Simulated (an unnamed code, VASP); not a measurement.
## Cross-check of NiS between VASP and the unnamed code

Aim: how closely do two programs agree when they are given the same cell, functional and k mesh? The cell is taken from a series of runs on this material, whose earlier steps may have relaxed, scaled, displaced or heated it; both programs get it as it stands.

Method: plane waves, with VASP 6.6.1 beside it; LDA, DFT+U, in the unnamed code.

## Step 1: Starting point

The structure is hexagonal, space group P6_3/mmc (No. 194). Conventional cell: a = 3.425 Å, b = 3.425 Å, c = 5.340 Å, α = 90.00°, β = 90.00°, γ = 120.00°. Nearest to Ni lie 6 S at 2.39 Å and 2 Ni at 2.67 Å. Nearest to S lie 6 Ni at 2.39 Å. Farther neighbours and most contacts between anions are not listed.

## Step 2: unnamed code: single point, LDA, DFT+U, pair 1

The unnamed code runs on its default PAW (the set named soft_2) files.

With cell and atoms fixed, the geometry can't cause a difference; cores, projectors, grids and the points listed under the comparison can.

Contents of input.yaml:

```yaml
crystal:
  lattice:
    - [-3.425, 0.0, 0.0]
    - [0.0, 0.0, -5.34]
    - [0.0, -5.932274016, 0.0]
  atoms:
    - { symbol: Ni, position: [0.5, 0.0, 0.5], spin: 2.0 }
    - { symbol: Ni, position: [0.0, 0.0, 0.0], spin: 2.0 }
    - { symbol: Ni, position: [0.5, 0.5, 0.5], spin: 2.0 }
    - { symbol: Ni, position: [0.0, 0.5, 0.0], spin: 2.0 }
    - { symbol: S, position: [0.500000001, 0.75, 0.166666666] }
    - { symbol: S, position: [0.0, 0.75, 0.666666666] }
    - { symbol: S, position: [0.0, 0.25, 0.333333334] }
    - { symbol: S, position: [0.499999999, 0.25, 0.833333334] }
magnetization:
  spin_polarized: true
kpoints:
  mp_grid: { grid: [8, 5, 5] }
hamiltonian:
  xc: lda
  hubbard:
    sites:
      - { species: Ni, l: d, u_eff: 12.0 }
      - { site: 0, l: d, u_eff: 12.0, starting_ns: [{ spin: up, occupation_matrix: ni1_major }, { spin: down, occupation_matrix: ni1_minor }] }
      - { site: 1, l: d, u_eff: 12.0, starting_ns: [{ spin: up, occupation_matrix: ni1_major }, { spin: down, occupation_matrix: ni1_minor }] }
      - { site: 2, l: d, u_eff: 12.0, starting_ns: [{ spin: up, occupation_matrix: ni2_major }, { spin: down, occupation_matrix: ni2_minor }] }
      - { site: 3, l: d, u_eff: 12.0, starting_ns: [{ spin: up, occupation_matrix: ni2_major }, { spin: down, occupation_matrix: ni2_minor }] }
    projectors: ortho-atomic
    occupation_matrices:
      ni1_major:
        matrix:
          - [0.997, 0.0, 0.0, 0.0, 0.0]
          - [0.0, 0.997, 0.0, 0.0, 0.0]
          - [0.0, 0.0, 0.997, 0.0, 0.0]
          - [0.0, 0.0, 0.0, 0.997, 0.0]
          - [0.0, 0.0, 0.0, 0.0, 0.997]
      ni1_minor:
        matrix:
          - [0.994, 0.0, 0.0, 0.0, 0.0]
          - [0.0, 0.452, 0.0, 0.0, -0.389]
          - [0.0, 0.0, 0.452, -0.389, 0.0]
          - [0.0, 0.0, -0.389, 0.715, 0.0]
          - [0.0, -0.389, 0.0, 0.0, 0.715]
      ni2_major:
        matrix:
          - [0.997, 0.0, 0.0, 0.0, 0.0]
          - [0.0, 0.997, 0.0, 0.0, 0.0]
          - [0.0, 0.0, 0.997, 0.0, 0.0]
          - [0.0, 0.0, 0.0, 0.997, 0.0]
          - [0.0, 0.0, 0.0, 0.0, 0.997]
      ni2_minor:
        matrix:
          - [0.994, 0.0, 0.0, 0.0, 0.0]
          - [0.0, 0.452, 0.0, 0.0, 0.389]
          - [0.0, 0.0, 0.452, 0.389, 0.0]
          - [0.0, 0.0, 0.389, 0.715, 0.0]
          - [0.0, 0.389, 0.0, 0.0, 0.715]
scf:
  occupations: { method: fermi_dirac, width: 0.05 }
output:
  eigenvalues: true
```

Launch:

```sh
$ dft run input.yaml --threads 4 --pin off --max-ram 8192MiB --backend cpu --events-out ev --progress --plain --runs-dir out
```

Numbers of over 12 decimals in the logs are rounded to 6 here.

What it wrote:

```text
Engine: dft, aarch64-unknown-linux-gnu
Pseudopotentials: kind: paw
Pseudopotential: Ni, paw, valence charge 18, recommended cutoff 420 eV (normal), Ni.paw
Pseudopotential: S, paw, valence charge 6, recommended cutoff 420 eV (normal), S.paw
Functional definition: SPW92
  exchange = slater_x
  correlation = pw_c
Crystal: 8 atoms, lattice volume = 108.498 Å³
Basis set: ecut = 420 eV, 2157 PW (Γ)
Bands: 63, of which v1, the nominal top of the filled ones, is band 48 counted from 1 (47 counted from 0)
Symmetry: 16 space group operations
Space group: P63/mmc (ITA 194), of the structure as read, at distance tolerance 4.8e-5 Å
Magnetic group: BNS 194.263 (UNI 1493), of the structure as read, at distance tolerance 4.8e-5 Å
k-points: 45 of 200
Non-local potential: Ni, projectors of the file, l = 0: 3, l = 1: 2, l = 2: 3, l = 3: 1
Non-local potential: S, projectors of the file, l = 0: 2, l = 1: 2, l = 2: 2
PAW form: soft (Blöchl's): semilocal exchange-correlation on the pseudo side does not see the compensation charge
PAW frozen core: Ni, regenerated for the run's functional, and the local potential with it (the file was generated under x = pbe(κ = 0.804, μ = 0.219515), c = pbe(β = 0.066725))
PAW frozen core: S, regenerated for the run's functional, and the local potential with it (the file was generated under x = pbe(κ = 0.804, μ = 0.219515), c = pbe(β = 0.066725))
PAW one-centre angular grid: Ni, 590 points (default); XC on 64 Gauss nodes
PAW one-centre angular grid: S, 110 points (default); XC on 64 Gauss nodes
Initial density: superposition of atomic densities (chi_scale 0.1, normalization cell)
Starting moments: Σ|m| = 8 μB on 4 of 8 sites
Initial wavefunctions: pseudopotential atomic-orbital guess
Functional: x = slater, c = lda
iter 1 solved again at ethr=2.33e-3 eV; its pass at ethr=3.10e-3 eV (dr2=2.24e0 eV) is discarded
SCF iter   1: F=—  HF=-26558.225181 eV  |F-HF|=—  |Δ(HF+E_count)|=         —  Δρ=7.87e-2 (↑2.29e-2 ↓7.87e-2)  dr2=2.23e0  dr2_m=1.61e0  M=8.000 μB ∫|m|=8.008 μB  β_m=0.30  ethr=2.33e-3  ⟨swp⟩=1.4  Hψ=27373  notcnv=0
preconditioner: auto → Resta (q_TF=auto, 2.673 Å⁻¹)  ε∞=5.7  [insulator: Δε(μ)=1.448 eV  Ē_g=13.172 eV  σ=0.050 eV  W_gap=1.00  n_scr=38 (ndim 8)  ℏωp=28.5 eV  f_vac=0.000  D(μ)=0.00/eV (n_scr^D=0)  ε∞_Penn≈5.7]
spin=Collinear: Resta preconditioning applied to the charge; magnetization (m = ρ↑ − ρ↓) channel mixes plain (no charge-response kernel on spin).
SCF iter   2: F=—  HF=-26558.397180 eV  |F-HF|=—  |Δ(HF+E_count)|=   1.72e-1  Δρ=5.53e-2 (↑1.63e-2 ↓5.53e-2)  dr2=1.02e0  dr2_m=7.87e-1  M=8.000 μB ∫|m|=8.009 μB  β_m=0.30  ethr=2.33e-3  ⟨swp⟩=2.0  Hψ=6297  notcnv=0
SCF iter   3: F=—  HF=-26558.327090 eV  |F-HF|=—  |Δ(HF+E_count)|=   7.01e-2  Δρ=2.51e-2 (↑1.72e-2 ↓2.51e-2)  dr2=5.86e-2  dr2_m=4.30e-1  M=8.000 μB ∫|m|=8.009 μB  β_m=0.30  ethr=1.07e-3  ⟨swp⟩=2.0  Hψ=8595  notcnv=0  defer=463
SCF iter   4: F=—  HF=-26558.497116 eV  |F-HF|=—  |Δ(HF+E_count)|=   1.70e-1  Δρ=1.54e-2 (↑1.48e-2 ↓1.54e-2)  dr2=1.07e-2  dr2_m=2.23e-1  M=8.000 μB ∫|m|=8.011 μB  β_m=0.30  ethr=6.11e-5  ⟨swp⟩=2.0  Hψ=7318  notcnv=0  defer=524
SCF iter   5: F=—  HF=-26558.581358 eV  |F-HF|=—  |Δ(HF+E_count)|=   8.42e-2  Δρ=1.14e-2 (↑1.14e-2 ↓1.01e-2)  dr2=1.93e-3  dr2_m=1.14e-1  M=8.000 μB ∫|m|=8.012 μB  β_m=0.30  ethr=1.11e-5  ⟨swp⟩=2.5  Hψ=9127  notcnv=0  defer=524
SCF iter   6: F=—  HF=-26558.624627 eV  |F-HF|=—  |Δ(HF+E_count)|=   4.33e-2  Δρ=8.17e-3 (↑8.17e-3 ↓7.00e-3)  dr2=6.53e-4  dr2_m=5.72e-2  M=8.000 μB ∫|m|=8.012 μB  β_m=0.30  ethr=2.01e-6  ⟨swp⟩=2.0  Hψ=8554  notcnv=0  defer=524
Mixer restart at iter 6: flushing history
spin-set hold released at iteration 6 (site moments contracting): the magnetisation degrees of freedom join the quasi-Newton model from the next iteration; the mixer history was flushed
SCF iter   7: F=—  HF=-26558.646615 eV  |F-HF|=—  |Δ(HF+E_count)|=   2.20e-2  Δρ=5.78e-3 (↑5.78e-3 ↓4.97e-3)  dr2=4.83e-4  dr2_m=2.87e-2  M=8.000 μB ∫|m|=8.013 μB  β_m=0.65  ethr=6.81e-7  ⟨swp⟩=2.9  Hψ=9933  notcnv=0  defer=524
SCF iter   8: F=—  HF=-26558.668954 eV  |F-HF|=—  |Δ(HF+E_count)|=   2.23e-2  Δρ=1.54e-4 (↑1.54e-4 ↓1.31e-4)  dr2=2.59e-5  dr2_m=6.37e-6  M=8.000 μB ∫|m|=8.014 μB  β_m=0.73  ethr=5.03e-7  ⟨swp⟩=2.4  Hψ=9773  notcnv=0  defer=524
SCF iter   9: F=—  HF=-26558.668992 eV  |F-HF|=—  |Δ(HF+E_count)|=   3.81e-5  Δρ=2.65e-4 (↑9.82e-5 ↓2.65e-4)  dr2=1.09e-4  dr2_m=7.45e-6  M=8.000 μB ∫|m|=8.014 μB  β_m=0.73  ethr=2.70e-8  ⟨swp⟩=2.0  Hψ=9754  notcnv=0  defer=524
SCF iter  10: F=—  HF=-26558.668978 eV  |F-HF|=—  |Δ(HF+E_count)|=   1.43e-5  Δρ=6.84e-5 (↑6.84e-5 ↓4.31e-5)  dr2=3.06e-6  dr2_m=1.38e-6  M=8.000 μB ∫|m|=8.014 μB  β_m=0.86  ethr=2.70e-8  ⟨swp⟩=2.0  Hψ=9464  notcnv=0  defer=524
SCF iter  11: F=—  HF=-26558.668979 eV  |F-HF|=—  |Δ(HF+E_count)|=   1.89e-6  Δρ=1.41e-5 (↑1.41e-5 ↓7.85e-6)  dr2=1.44e-7  dr2_m=3.29e-8  M=8.000 μB ∫|m|=8.014 μB  β_m=0.93  ethr=3.19e-9  ⟨swp⟩=2.0  Hψ=8473  notcnv=0  defer=524
SCF iter  12: F=-26558.668979 eV  HF=-26558.668979 eV  |F-HF|=9.24e-9  |Δ(HF+E_count)|=   4.52e-8  Δρ=3.35e-6 (↑9.73e-7 ↓3.35e-6)  dr2=6.03e-9  dr2_m=2.96e-9  M=8.000 μB ∫|m|=8.014 μB  ethr=1.04e-10  ⟨swp⟩=7.2  Hψ=19991  notcnv=0
SCF 1 converged in 12 iterations: F = -26558.668979 eV  dr2 = 6.03e-9
  greatest PAW one-centre occupation: 1.003 electrons in one spin orbital (limit 2), on the Ni atom at site 3 (counted from 0), in its partial waves of l = 1
SCF converged after 12 iterations
Magnetization: 8.0000 μB (52.0000 up, 44.0000 down)
Absolute magnetization: 8.0082 μB (∫|ρ↑−ρ↓|, with the PAW one-centre terms)
Spin contamination: 0.0168 ħ² per cell (⟨S²⟩ above its minimum at these occupations)
Per-site moments (μB) at R_I (Å): [(1.718142, 0.984176), (1.718142, 0.984176), (1.718142, 0.984176), (1.718142, 0.984176), (0.173489, 0.984176), (0.173489, 0.984176), (0.173489, 0.984176), (0.173489, 0.984176)]
Free energy (F): -26558.668979 eV
Harris-Foulkes:  -26558.668979 eV  (|F-HF|=9.24e-9)
Internal energy: -26558.668979 eV  (E = F + TS)
E sigma→0 (E₀):  -26558.668979 eV
Entropy (-TS):   -0.000000 eV (-0.000 meV/atom)
Fermi energy:    13.490269 eV
--- Per-component energies (eV) ---
  E_band       = -1680.178953
  E_kinetic    = 1549.168132
  E_local      = -17830.039205  (includes V_loc(G=0)·N_el)
  E_nonlocal   = 2678.331014
  E_hartree    = 7497.704653
  E_xc         = -724.648165
  E_vxc        = -790.439953  (∫ρ·V_xc dr)
  E_hubbard    = 7.642484  (on-site DFT+U / exact-exchange correction)
  E_vhub       = -184.218979  (the Hubbard potential's part of the band-sum identity)
  E_paw        = -8517.124698  (= ΣΔE_a)
  E_vpaw       = -2098.397179  (= ΣTr[D̂ρ^β])
  E_aug_tail   = 0.001584  (compensation charges beyond the density's cutoff)
  E_ewald      = -11222.054051
  E_core_change = 2.349272  (= ΣΔE_core)
  E_smearing   = -0.000000  (= −TS)
  E_closure    = 0.000000  (closes the sum)
  Σ components = -26558.668979   (vs F -26558.668979, Δ=0.00e0)
--- Specified on-site occupations, and those of the state reported ---
  electrons in the specified blocks: 33.2520 specified, 33.2506 found
  site 3 (l=d) ↓: largest change of an orbital's occupation 0.0008; electrons 3.3280 specified, 3.3284 found; spectral distance 0.0008
  site 1 (l=d) ↓: largest change of an orbital's occupation 0.0008; electrons 3.3280 specified, 3.3284 found; spectral distance 0.0008
  site 2 (l=d) ↓: largest change of an orbital's occupation 0.0008; electrons 3.3280 specified, 3.3284 found; spectral distance 0.0008
  site 0 (l=d) ↓: largest change of an orbital's occupation 0.0008; electrons 3.3280 specified, 3.3284 found; spectral distance 0.0008
  site 3 (l=d) ↑: largest change of an orbital's occupation 0.0005; electrons 4.9850 specified, 4.9843 found; spectral distance 0.0010
  site 1 (l=d) ↑: largest change of an orbital's occupation 0.0005; electrons 4.9850 specified, 4.9843 found; spectral distance 0.0010
  site 2 (l=d) ↑: largest change of an orbital's occupation 0.0005; electrons 4.9850 specified, 4.9843 found; spectral distance 0.0010
  site 0 (l=d) ↑: largest change of an orbital's occupation 0.0005; electrons 4.9850 specified, 4.9843 found; spectral distance 0.0010
--- Band table (eV; the first three rows and the last of 90) ---
  k-point 0 ↑: bands = [... 44 lower, 9.3301, 10.9464, 11.6676, 11.6676, 12.3947, 12.6586, 12.6586, 12.8737, ... 11 higher]
  k-point 1 ↑: bands = [... 44 lower, 9.5073, 10.7804, 11.3383, 11.4034, 12.0811, 12.4332, 12.7414, 12.8727, ... 11 higher]
  k-point 2 ↑: bands = [... 44 lower, 9.5052, 9.9931, 10.6675, 10.8587, 12.1214, 12.4391, 12.8290, 12.8641, ... 11 higher]
  k-point 44 ↓: bands = [... 44 lower, 14.6134, 14.6134, 15.0268, 15.0268, 15.3822, 15.3822, 15.6679, 15.6679, ... 11 higher]
Occupation matrices written to <dir>
```

Wall time 13 s (4 threads of Arm Neoverse V2, shared host); peak memory 0.81 GiB.

Reading the cycles: dr2 is the Hartree energy of the density residual (eV), the measure of convergence; HF is the Harris–Foulkes estimate of the energy, which meets the free energy F at convergence.

[end of part 1 of 3]

[Lines on the potential files, build, host, timing and source positions are cut from VASP's logs without a mark.]

[Logs are printed without paths, hosts, clocks, repeated set-up lines and the standing remarks that a program may print on its own settings, such as how far it seeks lower states.]

[Hosts, paths, dates, database ids (printed as entryN), source tags and the programs' standing remarks are cut or masked in the printed files.]

[VASP runs that did not converge can be left out without a line of their own.]
